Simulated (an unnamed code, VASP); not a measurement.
**In3Sn5Te8 (Sn0.6In0.4Te, rock salt) in two plane-wave programs**

One calculation is typed for both programs; each brings its own data sets. How far apart do they land? The cell is invented: As first built, before any earlier steps moved the atoms or strained the cell (in the runner's words): 1x2x2 conventional cells of the SnTe type (32 atoms: 6 In, 10 Sn, 16 Te); Sn/In share their sites, the best of 600 random draws by like-pair counts in two shells; start lattice by linear mixing of the end members' cells; atoms moved at random by 0.02 A. It may not be a known or stable phase. Of the first pair: The structure shown is the start of the unnamed-code relaxation below; VASP solves that cell, so the two are compared at the walk's first step.

Main program and level: unnamed code; plane waves, with VASP 6.6.1 beside it; PBEsol.

### 1. The structure

The cell holds 32 atoms: 6 In, 10 Sn and 16 Te. Cell: a = 6.245 Å, b = 12.490 Å, c = 12.490 Å, α = 90.0°, β = 90.0°, γ = 90.0°. It derives from SnTe (SnTe type, space group 225), repeated 1×2×2. As first built, before any earlier steps moved the atoms or strained the cell (in the runner's words): 1x2x2 conventional cells of the SnTe type (32 atoms: 6 In, 10 Sn, 16 Te); Sn/In share their sites, the best of 600 random draws by like-pair counts in two shells; start lattice by linear mixing of the end members' cells; atoms moved at random by 0.02 A.

### 2. The unnamed code: relaxation, PBEsol

The unnamed code runs on its default PAW (the set named soft_2) files.

The two programs are compared at the cell with which this relaxation starts, whose forces are those of its first step.

File input.yaml:

```yaml
crystal:
  lattice:
    - [6.24502, 0.0, 0.0]
    - [0.0, 12.49004, 0.0]
    - [0.0, 0.0, 12.49004]
  atoms:
    - { symbol: In, position: [0.49147, 0.00097, 0.2496] }
    - { symbol: In, position: [0.49519, 0.25111, 0.99992] }
    - { symbol: In, position: [0.00945, 0.74644, 0.24871] }
    - { symbol: In, position: [0.00016, 0.49939, 0.50104] }
    - { symbol: In, position: [0.50285, 0.50077, 0.75011] }
    - { symbol: In, position: [0.49778, 0.75029, 0.50143] }
    - { symbol: Sn, position: [0.00039, 0.99664, 0.0027] }
    - { symbol: Sn, position: [0.99842, 0.25141, 0.24921] }
    - { symbol: Sn, position: [0.00347, 0.99948, 0.5024] }
    - { symbol: Sn, position: [0.0042, 0.24897, 0.74533] }
    - { symbol: Sn, position: [0.50112, 0.99842, 0.75158] }
    - { symbol: Sn, position: [0.50122, 0.24941, 0.49849] }
    - { symbol: Sn, position: [0.99729, 0.50236, 0.00155] }
    - { symbol: Sn, position: [0.49932, 0.50053, 0.25148] }
    - { symbol: Sn, position: [0.49942, 0.74711, 0.00267] }
    - { symbol: Sn, position: [0.99898, 0.74903, 0.75005] }
    - { symbol: Te, position: [0.49696, 0.99827, 0.00037] }
    - { symbol: Te, position: [0.49775, 0.2507, 0.25066] }
    - { symbol: Te, position: [0.00637, 0.99959, 0.25016] }
    - { symbol: Te, position: [0.9983, 0.25193, 0.00081] }
    - { symbol: Te, position: [0.50128, 0.00306, 0.50049] }
    - { symbol: Te, position: [0.50092, 0.24793, 0.74723] }
    - { symbol: Te, position: [0.99841, 0.00019, 0.74828] }
    - { symbol: Te, position: [0.997, 0.25124, 0.49912] }
    - { symbol: Te, position: [0.49819, 0.49949, 0.99828] }
    - { symbol: Te, position: [0.50283, 0.75233, 0.2517] }
    - { symbol: Te, position: [0.005, 0.49688, 0.25149] }
    - { symbol: Te, position: [0.99965, 0.75225, 0.99901] }
    - { symbol: Te, position: [0.5027, 0.50291, 0.50104] }
    - { symbol: Te, position: [0.50055, 0.74981, 0.75092] }
    - { symbol: Te, position: [0.99956, 0.49822, 0.75109] }
    - { symbol: Te, position: [0.00552, 0.75073, 0.50183] }
kpoints:
  mp_grid: { grid: [4, 2, 2], shift: [0.5, 0.5, 0.5] }
hamiltonian:
  xc: pbesol
scf:
  occupations: { method: methfessel_paxton, width: 0.15 }
output:
  forces: true
  stress: true
relax:
  f_tol: 0.02
  max_steps: 45
  cell: { stress_tol: 0.1 }
```

The run is started by

```bash
$ dft run input.yaml --threads 4 --pin off --max-ram 15360MiB --backend cpu --events-out ev --progress --plain --runs-dir out
```

Numbers of over 12 decimals in the logs are rounded to 6 here.

Log:

```text
The last accepted step is kept in <dir> (removed where the run ends without a failure and the disk answers)
Engine: dft, aarch64-unknown-linux-gnu
Pseudopotentials: kind: paw
Pseudopotential: In, paw, valence charge 13, recommended cutoff 420 eV (normal), In.paw
Pseudopotential: Sn, paw, valence charge 14, recommended cutoff 420 eV (normal), Sn.paw
Pseudopotential: Te, paw, valence charge 16, recommended cutoff 420 eV (normal), Te.paw
Functional definition: PBEsol
  exchange = pbesol_x
  correlation = pbesol_c
Crystal: 32 atoms, lattice volume = 974.230 Å³
Basis set: ecut = 420 eV, 19005 PW (Γ), exchange–correlation on 90×180×180 points (8 copies of the dense FFT grid, shifted against one another)
Bands: 285, of which v1, the nominal top of the filled ones, is band 237 counted from 1 (236 counted from 0)
Symmetry: 1 space group operations
Space group: P1 (ITA 1), of the structure as read, at distance tolerance 9.9e-5 Å
k-points: 8 of 16 (time reversal used)
Non-local potential: In, projectors of the file, l = 0: 2, l = 1: 2, l = 2: 2, l = 3: 2
Non-local potential: Sn, projectors of the file, l = 0: 2, l = 1: 2, l = 2: 2, l = 3: 2
Non-local potential: Te, projectors of the file, l = 0: 2, l = 1: 2, l = 2: 2, l = 3: 2
PAW form: soft (Blöchl's): semilocal exchange-correlation on the pseudo side does not see the compensation charge
PAW frozen core: In, regenerated for the run's functional, and the local potential with it (the file was generated under x = pbe(κ = 0.804, μ = 0.219515), c = pbe(β = 0.066725))
PAW frozen core: Sn, regenerated for the run's functional, and the local potential with it (the file was generated under x = pbe(κ = 0.804, μ = 0.219515), c = pbe(β = 0.066725))
PAW frozen core: Te, regenerated for the run's functional, and the local potential with it (the file was generated under x = pbe(κ = 0.804, μ = 0.219515), c = pbe(β = 0.066725))
PAW one-centre angular grid: In, 590 points (default); XC on 64 Gauss nodes
PAW one-centre angular grid: Sn, 590 points (default); XC on 64 Gauss nodes
PAW one-centre angular grid: Te, 590 points (default); XC on 64 Gauss nodes
Initial density: superposition of atomic densities (neutral atoms: chi_scale 0, normalization atom), corrected by the library's trained network
Initial wavefunctions: pseudopotential atomic-orbital guess
Functional: x = pbesol(κ = 0.804, μ = 0.123457), c = pbesol(β = 0.046)
SCF iter   1: F=—  HF=-203083.440785 eV  |F-HF|=—  |Δ(HF+E_count)|=         —  Δρ=2.66e-3  dr2=1.17e-1  ethr=1.77e-3  ⟨swp⟩=6.2  Hψ=8747  notcnv=0  defer=14
preconditioner: auto → Kerker (q_TF=auto, 2.420 Å⁻¹)  [metal: Δε(μ)=0.012 eV  Ē_g=10.621 eV  σ=0.150 eV  W_gap=0.07  n_scr=232 (ndim 8)  ℏωp=17.4 eV  f_vac=0.009  D(μ)=17.25/eV (n_scr^D=86)]
SCF iter   2: F=—  HF=-203083.382155 eV  |F-HF|=—  |Δ(HF+E_count)|=   5.86e-2  S|Δr|=    0.00e0  Δρ=1.61e-3  dr2=4.53e-2  ethr=2.47e-5  ⟨swp⟩=2.0  Hψ=3447  notcnv=0  defer=14
SCF iter   3: F=—  HF=-203083.371981 eV  |F-HF|=—  |Δ(HF+E_count)|=   1.02e-2  S|Δr|=    0.00e0  Δρ=5.94e-4  dr2=2.80e-3  ethr=9.56e-6  ⟨swp⟩=2.0  Hψ=3558  notcnv=0  defer=14
SCF iter   4: F=—  HF=-203083.370576 eV  |F-HF|=—  |Δ(HF+E_count)|=   1.41e-3  S|Δr|=    0.00e0  Δρ=1.99e-4  dr2=9.03e-4  ethr=5.91e-7  ⟨swp⟩=2.0  Hψ=3642  notcnv=0  defer=14
SCF iter   5: F=—  HF=-203083.370546 eV  |F-HF|=—  |Δ(HF+E_count)|=   3.08e-5  S|Δr|=    0.00e0  Δρ=1.24e-4  dr2=3.06e-4  ethr=1.91e-7  ⟨swp⟩=2.0  Hψ=2201  notcnv=0  defer=14
SCF iter   6: F=—  HF=-203083.370522 eV  |F-HF|=—  |Δ(HF+E_count)|=   2.35e-5  S|Δr|=    0.00e0  Δρ=4.95e-5  dr2=4.78e-5  ethr=6.45e-8  ⟨swp⟩=2.0  Hψ=2756  notcnv=0  defer=14
SCF iter   7: F=—  HF=-203083.370854 eV  |F-HF|=—  |Δ(HF+E_count)|=   3.32e-4  S|Δr|=    0.00e0  Δρ=2.19e-5  dr2=7.91e-6  ethr=1.01e-8  ⟨swp⟩=2.0  Hψ=3224  notcnv=0  defer=14
SCF iter   8: F=—  HF=-203083.370852 eV  |F-HF|=—  |Δ(HF+E_count)|=   2.72e-6  S|Δr|=    0.00e0  Δρ=3.97e-6  dr2=8.14e-7  ethr=1.67e-9  ⟨swp⟩=2.1  Hψ=3665  notcnv=0  defer=14
SCF iter   9: F=—  HF=-203083.370852 eV  |F-HF|=—  |Δ(HF+E_count)|=   4.50e-8  S|Δr|=    0.00e0  Δρ=3.66e-6  dr2=1.86e-7  ethr=1.72e-10  ⟨swp⟩=2.0  Hψ=3229  notcnv=0  defer=14
SCF iter  10: F=-203083.370851 eV  HF=-203083.370851 eV  |F-HF|=2.03e-8  |Δ(HF+E_count)|=   5.93e-8  S|Δr|=    0.00e0  Δρ=6.30e-7  dr2=2.43e-8  ethr=2.11e-11  ⟨swp⟩=4.0  Hψ=7368  notcnv=0
SCF 1 converged in 10 iterations: F = -203083.370851 eV  dr2 = 2.43e-8
  greatest PAW one-centre occupation: 0.998 electrons in one spin orbital (limit 2), on the Te atom at site 27 (counted from 0), in its partial waves of l = 2
relax step   1: F+E_penalty+E_count = -203083.37085148 eV  Δ(F+E_penalty+E_count) = +0.000e0 eV  max|allowed force component| = 2.341e-1 eV/Å  Δτ_max = 0.0000 Å  P = -0.211 GPa  Ω = 974.230 Å³  (10 SCF iters, dr2 threshold 1.00e-7 eV, accepted)
[...]
iter 1 solved again at ethr=3.26e-7 eV; its pass at ethr=3.10e-3 eV (dr2=1.54e-3 eV) is discarded
SCF iter   1: F=—  HF=-203083.478822 eV  |F-HF|=—  |Δ(HF+E_count)|=         —  Δρ=6.19e-6  dr2=3.32e-7  ethr=3.26e-7  ⟨swp⟩=3.4  Hψ=14928  notcnv=0
[...]
SCF converged after 6 iterations
Stability not checked: this state was not tested for a lower state beside it, because cold or Methfessel-Paxton smearing, or corrected tetrahedra, fill the levels in a way that the test cannot read (fill_not_monotonic; see scf.lower_state_search)
Free energy (F): -203083.479181 eV
Harris-Foulkes:  -203083.479181 eV  (|F-HF|=4.37e-10)
Internal energy: -203083.440238 eV  (E = F + TS)
E sigma→0 (E₀):  -203083.469445 eV
Entropy (-TS):   -0.038943 eV (-1.217 meV/atom)
Fermi energy:    9.458281 eV
Step filling:    the computed levels leave a gap of 0.0313 eV = 0.2 smearing widths at the electron count; against every level under it full and every level over it empty, smearing changes F+E_penalty+E_count by -22.534 meV and its σ→0 estimate by -12.798 meV
--- Per-component energies (eV) ---
  E_band       = -5196.920155
  E_kinetic    = 6209.597209
  E_local      = -35290.423432  (includes V_loc(G=0)·N_el)
  E_nonlocal   = -3025.455341
  E_hartree    = 20773.185990
  E_xc         = -7060.676748
  E_vxc        = -3248.782220  (∫ρ·V_xc dr)
  E_paw        = -138474.108445  (= ΣΔE_a)
  E_vpaw       = -11388.225310  (= ΣTr[D̂ρ^β])
  E_aug_tail   = -0.002907  (compensation charges beyond the density's cutoff)
  E_ewald      = -46225.817420
  E_core_change = 10.260856  (= ΣΔE_core)
  E_smearing   = -0.038943  (= −TS)
  E_closure    = 0.000000  (closes the sum)
  Σ components = -203083.479181   (vs F -203083.479181, Δ=0.00e0)
--- Forces (eV/Å), atoms counted from 1 ---
  atom   1  In     0.00227161     0.00370123     0.00375841
  atom   2  In    -0.00287660    -0.00138410     0.00263437
  atom   3  In     0.00254176     0.00120468    -0.00262420
  atom   4  In    -0.00249125     0.00161565    -0.00442246
  atom   5  In    -0.00110035    -0.00025351    -0.00153399
  atom   6  In    -0.00029540     0.00180015     0.00316885
  atom   7  Sn    -0.00147618     0.00579163    -0.00290393
  atom   8  Sn     0.00177752    -0.00833154     0.00261316
  atom   9  Sn     0.00036462    -0.00426496    -0.00785931
  atom  10  Sn    -0.00325976     0.00172652     0.00580804
  atom  11  Sn    -0.00109809     0.00506656     0.00457352
  atom  12  Sn    -0.00365776     0.00729117    -0.00045263
  atom  13  Sn    -0.00124909    -0.00004485    -0.01113220
  atom  14  Sn     0.00438822    -0.00750750     0.00482277
  atom  15  Sn     0.00023019     0.00584668    -0.00186082
  atom  16  Sn     0.00103814    -0.00538183    -0.00718528
  atom  17  Te    -0.00010179    -0.00667293    -0.00344297
  atom  18  Te    -0.00419806     0.00100190     0.00095835
  atom  19  Te     0.00676544    -0.00480127     0.00388592
  atom  20  Te     0.00437611     0.00029906    -0.00223169
  atom  21  Te    -0.00251669    -0.00384254    -0.00017354
  atom  22  Te     0.00122394    -0.00534297    -0.00370260
  atom  23  Te    -0.00020119    -0.00253273    -0.00146516
  atom  24  Te     0.00313922    -0.00355767    -0.00374067
  atom  25  Te    -0.00034120     0.00286482    -0.00360516
  atom  26  Te    -0.00573151     0.00107955    -0.00125479
  atom  27  Te    -0.00324664     0.01219858     0.00166505
  atom  28  Te     0.00166596    -0.00471298     0.00342297
  atom  29  Te     0.00631706    -0.00261952    -0.00167297
  atom  30  Te    -0.00308437    -0.00169268     0.00484116
  atom  31  Te    -0.00039484     0.00425269     0.01136180
  atom  32  Te     0.00122203     0.00720261     0.00774897
  max |Σ_I F_I| component: 1.04e-6 eV/Å
--- Stress (GPa, compression-positive) ---
       -0.015599      -0.000849       0.002367
       -0.000849       0.017954      -0.013048
        0.002367      -0.013048       0.008486
  P = ⅓ Tr σ = 0.0036 GPa (0.036 kbar)
--- Relaxed structure (3 steps of the walk, 3 accepted, 1 SCFs on fresh bases) ---
  F+E_penalty+E_count = -203083.47918057 eV   max|allowed force component| = 1.220e-2 eV/Å   (the final SCF, on the basis selected at the relaxed cell)
  cell:  # Å, volume = 967.9651 Å³
    - [6.220596, 0.000105728, -0.00054026]
    - [0.000211456, 12.473332, 0.00955918]
    - [-0.00108052, 0.00955918, 12.475141]
  atoms:
    - { symbol: In, position: [0.498959, -0.000779495, 0.250666] }
    - { symbol: In, position: [0.500592, 0.250073, 1.000341] }
    - { symbol: In, position: [0.000373416, 0.750391, 0.250484] }
    - { symbol: In, position: [8.657596423535321e-5, 0.499964, 0.501003] }
    - { symbol: In, position: [0.500722, 0.500663, 0.749584] }
    - { symbol: In, position: [0.500335, 0.749343, 0.499615] }
    - { symbol: Sn, position: [0.000466712, 0.999814, 0.00242008] }
    - { symbol: Sn, position: [1.000274, 0.248925, 0.249619] }
    - { symbol: Sn, position: [0.000342754, 0.995707, 0.498579] }
    - { symbol: Sn, position: [0.000947918, 0.251787, 0.750176] }
    - { symbol: Sn, position: [0.500649, 1.000598, 0.750773] }
    - { symbol: Sn, position: [0.500652, 0.251749, 0.500539] }
    - { symbol: Sn, position: [1.000638, 0.499301, -0.000529651] }
    - { symbol: Sn, position: [0.499909, 0.502318, 0.252412] }
    - { symbol: Sn, position: [0.500349, 0.750102, 0.00220997] }
    - { symbol: Sn, position: [1.000633, 0.748023, 0.746172] }
    - { symbol: Te, position: [0.500357, 1.001619, 0.000902737] }
    - { symbol: Te, position: [0.500459, 0.248437, 0.248762] }
    - { symbol: Te, position: [-0.000826892, 0.998822, 0.250784] }
    - { symbol: Te, position: [1.000343, 0.250160, 0.000523951] }
    - { symbol: Te, position: [0.500451, 0.000260837, 0.500194] }
    - { symbol: Te, position: [0.500610, 0.250780, 0.751907] }
    - { symbol: Te, position: [1.000616, 1.0591855631485484e-5, 0.750389] }
    - { symbol: Te, position: [1.000296, 0.249821, 0.500203] }
    - { symbol: Te, position: [0.500571, 0.498396, 0.998844] }
    - { symbol: Te, position: [0.500613, 0.752089, 0.250776] }
    - { symbol: Te, position: [0.000399213, 0.500909, 0.251513] }
    - { symbol: Te, position: [1.000346, 0.749880, 1.000024] }
    - { symbol: Te, position: [0.499864, 0.500555, 0.502388] }
    - { symbol: Te, position: [0.500771, 0.750061, 0.750393] }
    - { symbol: Te, position: [1.000611, 0.500355, 0.748996] }
    - { symbol: Te, position: [0.000311723, 0.747725, 0.498086] }
```

The job ended after 7.4 min (4 threads of Arm Neoverse V1, shared host; peak memory 5.3 GiB).

Reading the cycles: dr2 is the Hartree energy of the density residual (eV), the measure of convergence; HF is the Harris–Foulkes estimate of the energy, which meets the free energy F at convergence.

[end of part 1 of 2]

[Lines on the potential files, build, host, timing and source positions are cut from VASP's logs without a mark.]

[Logs are printed without paths, hosts, clocks, repeated set-up lines and the standing remarks that a program may print on its own settings, such as how far it seeks lower states.]

[Hosts, paths, dates, database ids (printed as entryN), source tags and the programs' standing remarks are cut or masked in the printed files.]

[VASP runs that did not converge can be left out without a line of their own.]
